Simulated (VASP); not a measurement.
# CaZn (Pm-3m) in VASP: single point with PBEsol

Aim: the single point of CaZn with PBEsol.

All numbers are computed with VASP 6.6.1; they aren't measurements. Logs are shortened: lines on timing, memory, paths and dates and some standing lists are left out, and cuts for length are marked.

**1. The cell of the first run**

It takes space group Pm-3m (No. 221, cubic). Conventional cell: a = 3.649 Å, b = 3.649 Å, c = 3.649 Å, α = 90.00°, β = 90.00°, γ = 90.00°. Ca (site symmetry m-3m) has 8 Zn at 3.16 Å and 6 Ca at 3.65 Å within 4.2 Å. Within 4.2 Å of Zn (site symmetry m-3m) lie 8 Ca at 3.16 Å and 6 Zn at 3.65 Å.

**2. Single point, PBEsol**

File INCAR:

```
  PREC = Accurate
  ENCUT = 500
  EDIFF = 1E-6
  ISMEAR = 0
  SIGMA = 0.1
  LREAL = False
  LASPH = True
  NELM = 120
  ALGO = Normal
  ISIF = 2
  LWAVE = False
  LCHARG = True
  GGA = PS
  LELF = True
  LVHAR = True
  ISYM = 0
  NBANDS = 102
  GGA_COMPAT = False
```

File KPOINTS:

```
Automatic mesh
0
Gamma
  2 2 2
  0.5 0.5 0.5
```

File POSCAR:

```
CaZn
1.0
    0.0000000000      0.0000000000      7.2973674400
    7.2973674400      0.0000000000      0.0000000000
    0.0000000000      7.2973674400      0.0000000000
Ca Zn
8 8
Direct
    0.0000000000      0.0000000000      0.0000000000
    0.5000000000      0.0000000000      0.0000000000
    0.0000000000      0.0000000000      0.5000000000
    0.5000000000      0.0000000000      0.5000000000
    0.0000000000      0.5000000000      0.0000000000
    0.5000000000      0.5000000000      0.0000000000
    0.0000000000      0.5000000000      0.5000000000
    0.5000000000      0.5000000000      0.5000000000
    0.2500000000      0.2500000000      0.2500000000
    0.7500000000      0.2500000000      0.2500000000
    0.2500000000      0.2500000000      0.7500000000
    0.7500000000      0.2500000000      0.7500000000
    0.2500000000      0.7500000000      0.2500000000
    0.7500000000      0.7500000000      0.2500000000
    0.2500000000      0.7500000000      0.7500000000
    0.7500000000      0.7500000000      0.7500000000
```

Potentials or basis: VASP PAW PBE potentials, release 64 (Ca_sv, Zn).

Run with:

```bash
$ cat potpaw_PBE.64/Ca_sv/POTCAR potpaw_PBE.64/Zn/POTCAR > POTCAR
$ mpirun -np 1 vasp_std > vasp.out
```

OUTCAR:

```text
PREC = Accurate
   ENCUT = 500
   EDIFF = 1E-6
   ISMEAR = 0
   LREAL = False
   LASPH = True
   NELM = 120
   ISIF = 2
   GGA = PS
   ISYM = 0

 ion  position               nearest neighbor table
   1  0.000  0.000  0.000-
   2  0.500  0.000  0.000-
   3  0.000  0.000  0.500-
   4  0.500  0.000  0.500-
   5  0.000  0.500  0.000-
   6  0.500  0.500  0.000-
[... 8 lines left out ...]
  15  0.250  0.750  0.750-
  16  0.750  0.750  0.750-

IMPORTANT INFORMATION: All symmetrisations will be switched off!
NOSYMM: (Re-)initialisation of all symmetry stuff for point group C_1.

----------------------------------------------------------------------------------------

                                     Primitive cell

  volume of cell :     388.5963

  direct lattice vectors                    reciprocal lattice vectors
     0.000000000  0.000000000  7.297367440     0.000000000  0.000000000  0.137035720
     7.297367440  0.000000000  0.000000000     0.137035720  0.000000000  0.000000000
     0.000000000  7.297367440  0.000000000     0.000000000  0.137035720  0.000000000

  length of vectors
     7.297367440  7.297367440  7.297367440     0.137035720  0.137035720  0.137035720

  position of ions in fractional coordinates (direct lattice)
     0.000000000  0.000000000  0.000000000
     0.500000000  0.000000000  0.000000000
     0.000000000  0.000000000  0.500000000
     0.500000000  0.000000000  0.500000000
     0.000000000  0.500000000  0.000000000
     0.500000000  0.500000000  0.000000000
[... 8 lines left out ...]
     0.250000000  0.750000000  0.750000000
     0.750000000  0.750000000  0.750000000

  ion indices of the primitive-cell ions
   primitive index   ion index
                 1           1
                 2           2
                 3           3
                 4           4
                 5           5
                 6           6
[... 8 lines left out ...]
                15          15
                16          16

----------------------------------------------------------------------------------------

 KPOINTS: Automatic mesh

Automatic generation of k-mesh.
 Grid dimensions read from file:
 generate k-points for:    2    2    2

 Generating k-lattice:

  Cartesian coordinates                     Fractional coordinates (reciprocal lattice)
     0.000000000  0.000000000  0.068517860     0.500000000  0.000000000  0.000000000
     0.068517860  0.000000000  0.000000000     0.000000000  0.500000000  0.000000000
     0.000000000  0.068517860  0.000000000     0.000000000  0.000000000  0.500000000

  Length of vectors
     0.068517860  0.068517860  0.068517860

  Shift w.r.t. Gamma in fractional coordinates (k-lattice)
     0.500000000  0.500000000  0.500000000

 Subroutine IBZKPT returns following result:
 ===========================================

 Found      4 irreducible k-points:

 Following reciprocal coordinates:
            Coordinates               Weight
  0.250000  0.250000  0.250000      2.000000
 -0.250000  0.250000  0.250000      2.000000
 -0.250000 -0.250000  0.250000      2.000000
  0.250000 -0.250000  0.250000      2.000000
   k-points           NKPTS =      4   k-points in BZ     NKDIM =      4   number of bands    NBANDS=    102
   number of dos      NEDOS =    301   number of ions     NIONS =     16
   total plane-waves  NPLWV = 157464
   dimension x,y,z NGX =    54 NGY =   54 NGZ =   54
   dimension x,y,z NGXF=   108 NGYF=  108 NGZF=  108
   ions per type =               8   8
   NGX,Y,Z   is equivalent  to a cutoff of  12.30, 12.30, 12.30 a.u.
   NGXF,Y,Z  is equivalent  to a cutoff of  24.60, 24.60, 24.60 a.u.
 SYSTEM =  unknown system
   PREC   = accura    normal or accurate (medium, high low for compatibility)
   ISTART =      0    job   : 0-new  1-cont  2-samecut
   ICHARG =      2    charge: 1-file 2-atom 10-const
   ISPIN  =      1    spin polarized calculation?
   LNONCOLLINEAR =      F non collinear calculations
   LSORBIT =      F    spin-orbit coupling
   LASPH  =      T    aspherical Exc in radial PAW
   ENCUT  =  500.0 eV  36.75 Ry    6.06 a.u.  13.30 13.30 13.30*2*pi/ulx,y,z
   NELM   =    120;   NELMIN=  2; NELMDL= -5     # of ELM steps
   EDIFF  = 0.1E-05   stopping-criterion for ELM
   LREAL  =      F    real-space projection
   EDIFFG = 0.1E-04   stopping-criterion for IOM
   NSW    =      0    number of steps for IOM
   IBRION =     -1    ionic relax: 0-MD 1-quasi-New 2-CG
   NFREE  =      0    steps in history (QN), initial steepest desc. (CG)
   ISIF   =      2    stress and relaxation
   ISYM   =      0    0-nonsym 1-usesym 2-fastsym
   POTIM  = 0.5000    time-step for ionic-motion
   TEBEG  =    0.0;   TEEND  =   0.0 temperature during run
   PSTRESS=    0.0 pullay stress
   NELECT =     176.0000    total number of electrons
   NUPDOWN=      -1.0000    fix difference up-down
   EMIN   =  10.00;   EMAX   =-10.00  energy-range for DOS
   EFERMI =   0.00;   METHOD = LEGACY
   ISMEAR =     0;   SIGMA  =   0.10  broadening in eV -4-tet -1-fermi 0-gaus
   EFERMI_NEDOS =   21; number of points for ismear=-14 and -15
   IALGO  =     38    algorithm
   IMIX   =      4    mixing-type and parameters
     AMIX     =   0.40;   BMIX     =  1.00
     AMIX_MAG =   1.60;   BMIX_MAG =  1.00
  volume/ion in A,a.u.               =      24.29       163.90
  Fermi-wavevector in a.u.,A,eV,Ry     =   1.257225  2.375810 21.505552  1.580613
  Thomas-Fermi vector in A             =   2.390894
   LORBIT       =      0    0 simple, 1 ext, 2 COOP (PROOUT), +10 PAW based schemes
   GGA     = PS    functional components
   LHFCALC =     F    Hartree Fock is set to
   AEXX    =    0.0000 exact exchange contribution
   IVDW    =     0    specifies the selected vdW correction
   LEPSILON=     F    determine dielectric tensor
   LRPA    =     F    only Hartree local field effects (RPA)
 non-spin polarized calculation
 Gauss-broadening in eV      SIGMA  =   0.10
  energy-cutoff  :      500.00
  volume of cell :      388.60
 maximum number of plane-waves:      9849
 NGX is ok and might be reduce to    54
   NGX = 27   NGY = 27   NGZ = 27

 number of electron     176.0000137 magnetization

 Free energy of the ion-electron system (eV)
  ---------------------------------------------------
  ext. energy  EPLUGINS =         0.00000000
  ---------------------------------------------------
  free energy    TOTEN  =       -32.43725498 eV

  energy without entropy =      -32.32772242  energy(sigma->0) =      -32.38248870

 E-fermi :   2.2584     XC(G=0):  -9.6148

 val. band max:        2.1697408470   @ k =   0.2500   0.2500   0.2500
 cond. band min:       2.3624119178   @ k =   0.2500   0.2500   0.2500
 fundamental gap:      0.1926710708
 Fermi energy:         2.2583517234

 k-point     1 :       0.2500    0.2500    0.2500
  band No.  band energies     occupation
      1     -38.2861      2.00000
      2     -38.2772      2.00000
      3     -38.2772      2.00000
      4     -38.2772      2.00000
      5     -38.2684      2.00000
      6     -38.2684      2.00000
[... 92 lines left out ...]
     99       4.7300      0.00000
    100       4.7303      0.00000

 k-point     2 :      -0.2500    0.2500    0.2500
  band No.  band energies     occupation
      1     -38.2861      2.00000
      2     -38.2772      2.00000
      3     -38.2772      2.00000
      4     -38.2772      2.00000
      5     -38.2684      2.00000
      6     -38.2684      2.00000
[... 92 lines left out ...]
     99       4.7300      0.00000
    100       4.7301      0.00000

 k-point     3 :      -0.2500   -0.2500    0.2500
  band No.  band energies     occupation
      1     -38.2861      2.00000
      2     -38.2772      2.00000
      3     -38.2772      2.00000
      4     -38.2772      2.00000
      5     -38.2684      2.00000
      6     -38.2684      2.00000
[... 92 lines left out ...]
     99       4.7300      0.00000
    100       4.7301      0.00000

 k-point     4 :       0.2500   -0.2500    0.2500
  band No.  band energies     occupation
      1     -38.2861      2.00000
      2     -38.2772      2.00000
      3     -38.2772      2.00000
      4     -38.2772      2.00000
      5     -38.2684      2.00000
      6     -38.2684      2.00000
[... 92 lines left out ...]
     99       4.7300      0.00000
    100       4.7303      0.00000
 [bands above 100 left out]

------------------------ aborting loop because EDIFF is reached ----------------------------------------

  FORCE on cell =-STRESS in cart. coord.  units (eV):
  Direction    XX          YY          ZZ          XY          YZ          ZX
  --------------------------------------------------------------------------------------
  -------------------------------------------------------------------------------------
  Total       -2.8471687     -2.8470803     -2.8470836     -0.0000339      0.0000397      0.0000223
  in kB      -11.7388387    -11.7384745    -11.7384878     -0.0001397      0.0001638      0.0000919
  external PRESSURE =     -11.7386003 kB  Pullay stress =       0.0000000 kB

 VOLUME and BASIS-vectors are now :
 -----------------------------------------------------------------------------
  energy-cutoff  :      500.00
  volume of cell :      388.60
      direct lattice vectors                 reciprocal lattice vectors
     0.000000000  0.000000000  7.297367440     0.000000000  0.000000000  0.137035720
     7.297367440  0.000000000  0.000000000     0.137035720  0.000000000  0.000000000
     0.000000000  7.297367440  0.000000000     0.000000000  0.137035720  0.000000000

 POSITION                                       TOTAL-FORCE (eV/Angst)
 -----------------------------------------------------------------------------------
      0.00000      0.00000      0.00000         0.000106      0.000043     -0.000017
      0.00000      0.00000      3.64868         0.000097      0.000043      0.000018
      0.00000      3.64868      0.00000         0.000108     -0.000047     -0.000016
      0.00000      3.64868      3.64868         0.000091     -0.000047      0.000020
      3.64868      0.00000      0.00000        -0.000095      0.000043     -0.000031
      3.64868      0.00000      3.64868        -0.000106      0.000056      0.000015
[... 8 lines left out ...]
      5.47303      5.47303      1.82434        -0.000001     -0.000002      0.000001
      5.47303      5.47303      5.47303        -0.000001      0.000003      0.000001
 -----------------------------------------------------------------------------------
    total drift:                                0.000002     -0.000001     -0.000007

  FREE ENERGIE OF THE ION-ELECTRON SYSTEM (eV)
  ---------------------------------------------------
  free  energy   TOTEN  =       -32.4372549776 eV

  energy  without entropy=      -32.3277224216  energy(sigma->0) =      -32.38248870
```

Wall time 4.2 min (1 thread of Intel Xeon 8481C, shared host); peak memory 0.42 GiB.

What came out:

```
Free energy : -32.4373 eV
Pressure    : -1.2 GPa
```

Caveat: the k points lie up to 0.43 Å⁻¹ apart; the PAW data sets were made with another functional, which shifts forces and pressure a little.
